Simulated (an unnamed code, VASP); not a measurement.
# Ag4W11: VASP beside the unnamed code

Wanted: the spread between two codes on one cell, functional and k mesh. The structure shown is the end of the VASP relaxation below.

Program: the unnamed code. Level of theory: plane waves, with VASP 6.6.1 beside it; single point at PBE. Results are calculated unless marked as measured.

## Step 1: The structure

The cell holds 15 atoms: 11 W and 4 Ag. Its edges and angles: a = 6.931 Å, b = 6.931 Å, c = 6.931 Å, α = 109.5°, β = 109.5°, γ = 109.5°. It derives from AgW3. As first built, before any earlier steps moved the atoms: sites of the Hf3Au structure (space group 221) filled with other elements, volume scaled by an estimate. Nearest the centre at fractional (0.125, 0.125, 0.250): W4 at 1.48 Å, Ag12 at 2.29 Å, Ag13 at 2.30 Å, W9 at 2.50 Å, W8 at 2.51 Å, W2 at 3.16 Å, W3 at 3.17 Å, W6 at 3.22 Å.

As a file:

```cif
data_structure
_symmetry_space_group_name_H-M 'P 1'
_symmetry_Int_Tables_number 1
_cell_length_a 6.9306
_cell_length_b 6.9306
_cell_length_c 6.9306
_cell_angle_alpha 109.471
_cell_angle_beta 109.471
_cell_angle_gamma 109.471
_cell_volume 256.26
loop_
_atom_site_label
_atom_site_type_symbol
_atom_site_fract_x
_atom_site_fract_y
_atom_site_fract_z
_atom_site_occupancy
W1 W 0.49969 0.75002 0.24906 1
W2 W 0.49992 0.24998 0.74904 1
W3 W 0.99952 0.74957 0.74892 1
W4 W 0.25258 0.99056 0.24323 1
W5 W 0.74678 0.50942 0.25487 1
W6 W 0.74627 0.99066 0.73710 1
W7 W 0.25355 0.50936 0.76150 1
W8 W 0.25326 0.24477 0.99053 1
W9 W 0.74613 0.73800 0.99053 1
W10 W 0.74660 0.25509 0.50808 1
W11 W 0.25339 0.76209 0.50805 1
Ag12 Ag 0.46819 0.48363 0.48343 1
Ag13 Ag 0.00056 0.01591 0.48438 1
Ag14 Ag 0.99952 0.48400 0.01465 1
Ag15 Ag 0.53136 0.01645 0.01526 1
```

## Step 2: VASP: relaxation, PBE

This run makes the geometry at which the two programs are then compared.

Lines of VASP's logs that name or quote its potential files are left out.

INCAR reads:

```
SYSTEM = Ag4W11
PREC = Normal
ENCUT = 280
EDIFF = 1E-05
NELM = 120
ISMEAR = 1
SIGMA = 0.15
LREAL = Auto
ALGO = Fast
GGA = PE
NBANDS = 70
LORBIT = 11
LWAVE = .FALSE.
LCHARG = .FALSE.
KPAR = 3
IBRION = 2
NSW = 50
ISIF = 2
EDIFFG = -0.04
POTIM = 0.4
MAXMIX = 40
ISYM = 0
```

POSCAR reads:

```
Ag4W11
1.0
   -4.0013708054      4.0013708054      4.0013708054
    4.0013708054     -4.0013708054      4.0013708054
    4.0013708054      4.0013708054     -4.0013708054
W Ag
11 4
Direct
    0.5028791514      0.7516894742      0.2529170062
    0.5033781684      0.2478587772      0.7490058373
    0.0023634163      0.7495691955      0.7501103743
    0.2514373455      0.0021013936      0.2508061106
    0.7483879793      0.4969546102      0.2477523602
    0.7493683798      0.0007657112      0.7515958739
    0.2493775882      0.4980662470      0.7474031382
    0.2557499998      0.2518271773      0.0025452800
    0.7448423042      0.7427876353     -0.0114964994
    0.7510770432      0.2494880043      0.4994788101
    0.2462772114      0.7543490939      0.5025136835
    0.5032732942      0.5067622700      0.5067213831
   -0.0037002580     -0.0008660573      0.4945966479
   -0.0047748105      0.4985649604     -0.0027948871
    0.4973933393     -0.0004256383     -0.0025411174
```

KPOINTS reads:

```
Automatic mesh
0
Gamma
3 3 3
0 0 0
```

Potentials, in the order of the species: W and Ag (PBE family, release 64).

Started as:

```bash
mpirun -np 3 vasp_std
```

Numbers of over 12 decimals in the logs are rounded to 6 here.

What it wrote:

```text
[banner, memory and clock lines left out]
running    3 mpi-ranks, on    1 nodes
 distrk:  each k-point on    1 cores,    3 groups
 distr:  one band on    1 cores,    1 groups

 POSCAR found type information on POSCAR W Ag
 POSCAR found :  2 types and      15 ions
 LDA part: xc-table for (Slater+PW92), standard interpolation
 POSCAR, INCAR and KPOINTS ok, starting setup
 FFT: planning ... GRIDC
 FFT: planning ... GRID_SOFT
 FFT: planning ... GRID
 WAVECAR not read
 entering main loop
       N       E                     dE             d eps       ncg     rms          rms(c)
DAV:   1     0.312879835229E+03    0.31288E+03   -0.35248E+04  1960   0.875E+02
DAV:   2    -0.118698769180E+03   -0.43158E+03   -0.40367E+03  2188   0.240E+02
DAV:   3    -0.152822975087E+03   -0.34124E+02   -0.32187E+02  2784   0.580E+01
DAV:   4    -0.154017652189E+03   -0.11947E+01   -0.11792E+01  2576   0.105E+01
DAV:   5    -0.154057557558E+03   -0.39905E-01   -0.39804E-01  2848   0.184E+00    0.663E+01
RMM:   6    -0.145200620890E+03    0.88569E+01   -0.35232E+01  1961   0.207E+01    0.337E+01
RMM:   7    -0.142946000503E+03    0.22546E+01   -0.86550E+00  1964   0.989E+00    0.881E+00
RMM:   8    -0.142812888670E+03    0.13311E+00   -0.34474E+00  2002   0.579E+00    0.250E+00
RMM:   9    -0.142892684531E+03   -0.79796E-01   -0.10038E+00  2331   0.240E+00    0.148E+00
RMM:  10    -0.142900382530E+03   -0.76980E-02   -0.16477E-01  2619   0.884E-01    0.142E+00
RMM:  11    -0.142890481754E+03    0.99008E-02   -0.75445E-02  1970   0.103E+00    0.121E+00
RMM:  12    -0.142886129505E+03    0.43522E-02   -0.28858E-02  1999   0.517E-01    0.865E-01
RMM:  13    -0.142880082179E+03    0.60473E-02   -0.19273E-02  2059   0.469E-01    0.306E-01
RMM:  14    -0.142879811828E+03    0.27035E-03   -0.10230E-02  2200   0.236E-01    0.164E-01
RMM:  15    -0.142879897823E+03   -0.85995E-04   -0.19053E-03  2149   0.125E-01    0.915E-02
RMM:  16    -0.142879964325E+03   -0.66502E-04   -0.69185E-04  2597   0.534E-02    0.529E-02
RMM:  17    -0.142879955394E+03    0.89319E-05   -0.14545E-04  2185   0.306E-02    0.230E-02
RMM:  18    -0.142879960563E+03   -0.51697E-05   -0.36088E-05  1365   0.146E-02
   1 F= -.14287996E+03 E0= -.14287926E+03  d E =-.142880E+03
[... from here on, the cycles between the ionic steps are left out ...]
   2 F= -.14303953E+03 E0= -.14304171E+03  d E =-.159573E+00
   3 F= -.14307399E+03 E0= -.14307717E+03  d E =-.194033E+00
   4 F= -.14310518E+03 E0= -.14310978E+03  d E =-.311911E-01
   5 F= -.14312978E+03 E0= -.14313622E+03  d E =-.557870E-01
   6 F= -.14315806E+03 E0= -.14316405E+03  d E =-.282758E-01
   7 F= -.14317676E+03 E0= -.14318086E+03  d E =-.469790E-01
   8 F= -.14317780E+03 E0= -.14318120E+03  d E =-.480150E-01
   9 F= -.14319350E+03 E0= -.14319523E+03  d E =-.157013E-01
  10 F= -.14319433E+03 E0= -.14319564E+03  d E =-.165359E-01
 curvature:  -3.56 expect dE=-0.697E-02 dE for cont linesearch -0.310E-05
 trial: gam= 0.18914 g(F)=  0.196E-02 g(S)=  0.000E+00 ort = 0.169E-03 (trialstep = 0.219E+01)
 search vector abs. value=  0.320E-02
 bond charge predicted
       N       E                     dE             d eps       ncg     rms          rms(c)
DAV:   1    -0.143195589785E+03   -0.12628E-02   -0.32178E+00  1972   0.553E+00    0.163E-01
RMM:   2    -0.143196785816E+03   -0.11960E-02   -0.16863E-02  1966   0.597E-01    0.160E-01
RMM:   3    -0.143196707683E+03    0.78133E-04   -0.35483E-03  2200   0.202E-01    0.829E-02
RMM:   4    -0.143196737324E+03   -0.29641E-04   -0.93497E-04  2266   0.879E-02    0.512E-02
RMM:   5    -0.143196734655E+03    0.26694E-05   -0.25958E-04  2337   0.395E-02    0.372E-02
RMM:   6    -0.143196728069E+03    0.65856E-05   -0.75185E-05  1851   0.209E-02
  11 F= -.14319673E+03 E0= -.14319795E+03  d E =-.239635E-02
 trial-energy change:   -0.002396  1 .order   -0.002230   -0.004358   -0.000102
 step:   2.2347(harm=  2.2448)  dis= 0.00937  next Energy=  -143.196729 (dE=-0.240E-02)
 reached required accuracy - stopping structural energy minimisation
```

From OUTCAR (step 2):

```text
ion  position               nearest neighbor table
   1  0.503  0.752  0.253-  13 2.79  10 2.82   6 2.82  12 2.82   8 2.83   5 2.83   4 2.84  15 2.85
                             7 2.86  11 2.86   9 2.87  14 2.87
   2  0.503  0.248  0.749-  14 2.78   6 2.79  11 2.79   9 2.80  15 2.81  10 2.81   4 2.82   5 2.82
                             8 2.84  12 2.84   7 2.85  13 2.87
   3  0.002  0.750  0.750-  11 2.78  15 2.80   9 2.81  14 2.82   7 2.82  12 2.82  10 2.83   4 2.83
                             8 2.84   5 2.84   6 2.85  13 2.86
   4  0.251  0.002  0.251-   8 2.82   2 2.82  13 2.82  15 2.83  11 2.83  10 2.83   3 2.83   1 2.84
                            14 2.85  12 2.86   9 2.87
   5  0.748  0.497  0.248-   8 2.79  15 2.81  14 2.81  11 2.82   2 2.82  10 2.82   1 2.83  13 2.84
                             3 2.84  12 2.85   9 2.86
   6  0.749  0.001  0.752-   2 2.79  12 2.80   9 2.80  14 2.82  15 2.82   1 2.82  10 2.83  11 2.85
                            13 2.85   3 2.85   8 2.87
   7  0.249  0.498  0.747-  12 2.80   9 2.80  10 2.82   3 2.82  13 2.82  11 2.84   8 2.84  15 2.84
                            14 2.85   2 2.85   1 2.86
   8  0.256  0.252  0.003-   5 2.79  15 2.80   4 2.82   1 2.83   2 2.84   7 2.84   3 2.84  12 2.85
                             6 2.87  14 2.87  13 2.87
   9  0.745  0.743  0.989-  12 2.73  14 2.80   2 2.80   6 2.80   7 2.80   3 2.81  15 2.85   5 2.86
                            13 2.86   1 2.87   4 2.87
  10  0.751  0.249  0.499-  13 2.80   2 2.81  14 2.82   1 2.82   7 2.82   5 2.82   4 2.83   3 2.83
                             6 2.83  15 2.84  12 2.86
  11  0.246  0.754  0.503-   3 2.78   2 2.79  13 2.80  15 2.80   5 2.82   4 2.83   7 2.84   6 2.85
                            12 2.86  14 2.86   1 2.86
  12  0.503  0.507  0.507-   9 2.73   6 2.80   7 2.80   1 2.82   3 2.82   2 2.84   5 2.85   8 2.85
                            11 2.86   4 2.86  10 2.86
  13  0.996  0.999  0.495-   1 2.79  11 2.80  10 2.80   7 2.82   4 2.82   5 2.84   6 2.85   3 2.86
                             9 2.86   2 2.87   8 2.87
  14  0.995  0.499  0.997-   2 2.78   9 2.80   5 2.81  10 2.82   6 2.82   3 2.82   4 2.85   7 2.85
                            11 2.86   8 2.87   1 2.87
  15  0.497  1.000  0.997-   8 2.80  11 2.80   3 2.80   2 2.81   5 2.81   6 2.82   4 2.83   7 2.84
                            10 2.84   1 2.85   9 2.85

 Found     14 irreducible k-points:

   k-points           NKPTS =     14   k-points in BZ     NKDIM =     14   number of bands    NBANDS=     70

   dimension x,y,z NGX =    28 NGY =   28 NGZ =   28
   dimension x,y,z NGXF=    56 NGYF=   56 NGZF=   56

   ENCUT  =  280.0 eV  20.58 Ry    4.54 a.u.   9.46  9.46  9.46*2*pi/ulx,y,z

   NELECT =     110.0000    total number of electrons

 k-points in reciprocal lattice and weights: Automatic mesh
   0.00000000  0.00000000  0.00000000       0.037
   0.33333333  0.00000000  0.00000000       0.074
   0.00000000  0.33333333  0.00000000       0.074
   0.00000000  0.00000000  0.33333333       0.074
   0.33333333  0.00000000 -0.33333333       0.074
   0.33333333 -0.33333333  0.00000000       0.074
   0.00000000  0.33333333 -0.33333333       0.074
   0.33333333  0.33333333  0.00000000       0.074
   0.00000000  0.33333333  0.33333333       0.074
[...]
0.33333333 -0.33333333  0.33333333       0.074
   0.33333333  0.33333333 -0.33333333       0.074

 average (electrostatic) potential at core
       1 -38.2100       2 -38.2121       3 -38.3444       4 -38.4277       5 -38.4288
       6 -38.4270       7 -38.4246       8 -38.4303       9 -38.4233      10 -38.4287
      11 -38.4243      12 -72.7451      13 -72.7462      14 -72.7461      15 -72.7456

 E-fermi :   7.2212

 k-point     1 :       0.0000    0.0000    0.0000
  band No.  band energies     occupation
    ...
     50       6.2398      2.00000
     51       6.3700      2.00000
     52       6.9176      2.01478
     53       7.1959      1.28080
     54       7.1981      1.25776
     55       7.2775      0.41153
     56       7.8586     -0.00000
     57       7.9255     -0.00000
     58       7.9293     -0.00000
     59       7.9460     -0.00000
    ...

 k-point     2 :       0.3333    0.0000    0.0000
  band No.  band energies     occupation
    ...
     50       6.1865      2.00000
     51       6.3019      2.00000
     52       6.3611      2.00000
     53       6.7788      2.00025
     54       7.2412      0.77698
     55       7.2763      0.42191
     56       7.4357     -0.06123
     57       7.7118     -0.00004
     58       7.8779     -0.00000
     59       8.0092     -0.00000
    ...

 k-point     3 :       0.0000    0.3333    0.0000
  band No.  band energies     occupation
    ...
     50       6.2066      2.00000
     51       6.2779      2.00000
     52       6.4432      2.00000
     53       6.6933      2.00001
     54       6.6968      2.00001
     55       7.3425      0.01549
     56       7.5812     -0.00358
     57       7.6581     -0.00030
     58       7.9286     -0.00000
     59       7.9335     -0.00000
    ...

  Total        0.5722979    -10.1505783    -10.2401205     -0.0071260     -0.0311517     -0.0083147
  in kB        3.5780494    -63.4621789    -64.0220038     -0.0445520     -0.1947628     -0.0519842
  external PRESSURE =     -41.3020444 kB  Pullay stress =       0.0000000 kB

  energy-cutoff  :      280.00
  volume of cell :      256.26
      direct lattice vectors                 reciprocal lattice vectors
    -4.001370805  4.001370805  4.001370805     0.000000000  0.124957177  0.124957177
     4.001370805 -4.001370805  4.001370805     0.124957177  0.000000000  0.124957177
     4.001370805  4.001370805 -4.001370805     0.124957177  0.124957177  0.000000000

 POSITION                                       TOTAL-FORCE (eV/Angst)
 -----------------------------------------------------------------------------------
      1.99822     -0.00505      4.00397         0.005230      0.021233      0.003214
      1.99707      3.99734      0.00343         0.000200      0.011862     -0.000190
      1.99657      3.99686      4.00201         0.009560      0.007447      0.008926
      3.92618     -1.97971      4.00106        -0.011301      0.018033      0.011353
      0.07002      1.96960      4.00669         0.015734     -0.012798     -0.021553
      3.92730      1.97150      4.00072        -0.021516     -0.014415      0.013639
      4.07062      2.02346      0.00565         0.022561      0.010920     -0.021618
      3.92951      3.99745     -1.97066        -0.026586     -0.000019      0.002759
      3.93095      3.99598      1.97508        -0.025778      0.013032     -0.002641
      0.06630      3.99976      1.97512         0.024276     -0.012550     -0.009339
      4.06840     -0.00261      2.03040         0.021168     -0.003626      0.008742
      1.99617      1.87259      1.87419        -0.004178     -0.009771      0.032131
      1.99957      1.87677     -1.87227        -0.001348     -0.032647     -0.018711
     -2.00420      2.12144      5.87749         0.001435      0.003685      0.010440
     -1.99929      2.12138      2.13094        -0.009455     -0.000387     -0.017151
 -----------------------------------------------------------------------------------
    total drift:                               -0.008915     -0.003780      0.011833

  FREE ENERGIE OF THE ION-ELECTRON SYSTEM (eV)
  ---------------------------------------------------
  free  energy   TOTEN  =      -143.1967280694 eV

  energy  without entropy=     -143.2003974766  energy(sigma->0) =     -143.19795121

 reached required accuracy - stopping structural energy minimisation

 total charge
# of ion       s       p       d       tot
------------------------------------------
    1        0.669   0.632   4.216   5.517
    2        0.668   0.632   4.215   5.515
    3        0.672   0.591   4.159   5.422
    4        0.653   0.558   4.133   5.343
    5        0.653   0.558   4.134   5.345
    6        0.653   0.558   4.134   5.345
    7        0.653   0.559   4.134   5.346
    8        0.652   0.558   4.132   5.342
    9        0.653   0.558   4.135   5.347
   10        0.652   0.558   4.132   5.342
   11        0.653   0.558   4.134   5.346
   12        0.535   0.583   8.990  10.109
   13        0.535   0.583   8.990  10.109
   14        0.535   0.583   8.991  10.109
   15        0.536   0.583   8.991  10.109
--------------------------------------------------
tot          9.374   8.652  81.620  99.646

[... 3 further parts left out ...]
```

The data set W keeps the semicore shell frozen, which is cheaper and a little less accurate.

[end of part 1 of 2]

[Lines on the potential files, build, host, timing and source positions are cut from VASP's logs without a mark.]

[Logs are printed without paths, hosts, clocks, repeated set-up lines and the standing remarks that a program may print on its own settings, such as how far it seeks lower states.]

[Hosts, paths, dates, database ids (printed as entryN), source tags and the programs' standing remarks are cut or masked in the printed files.]
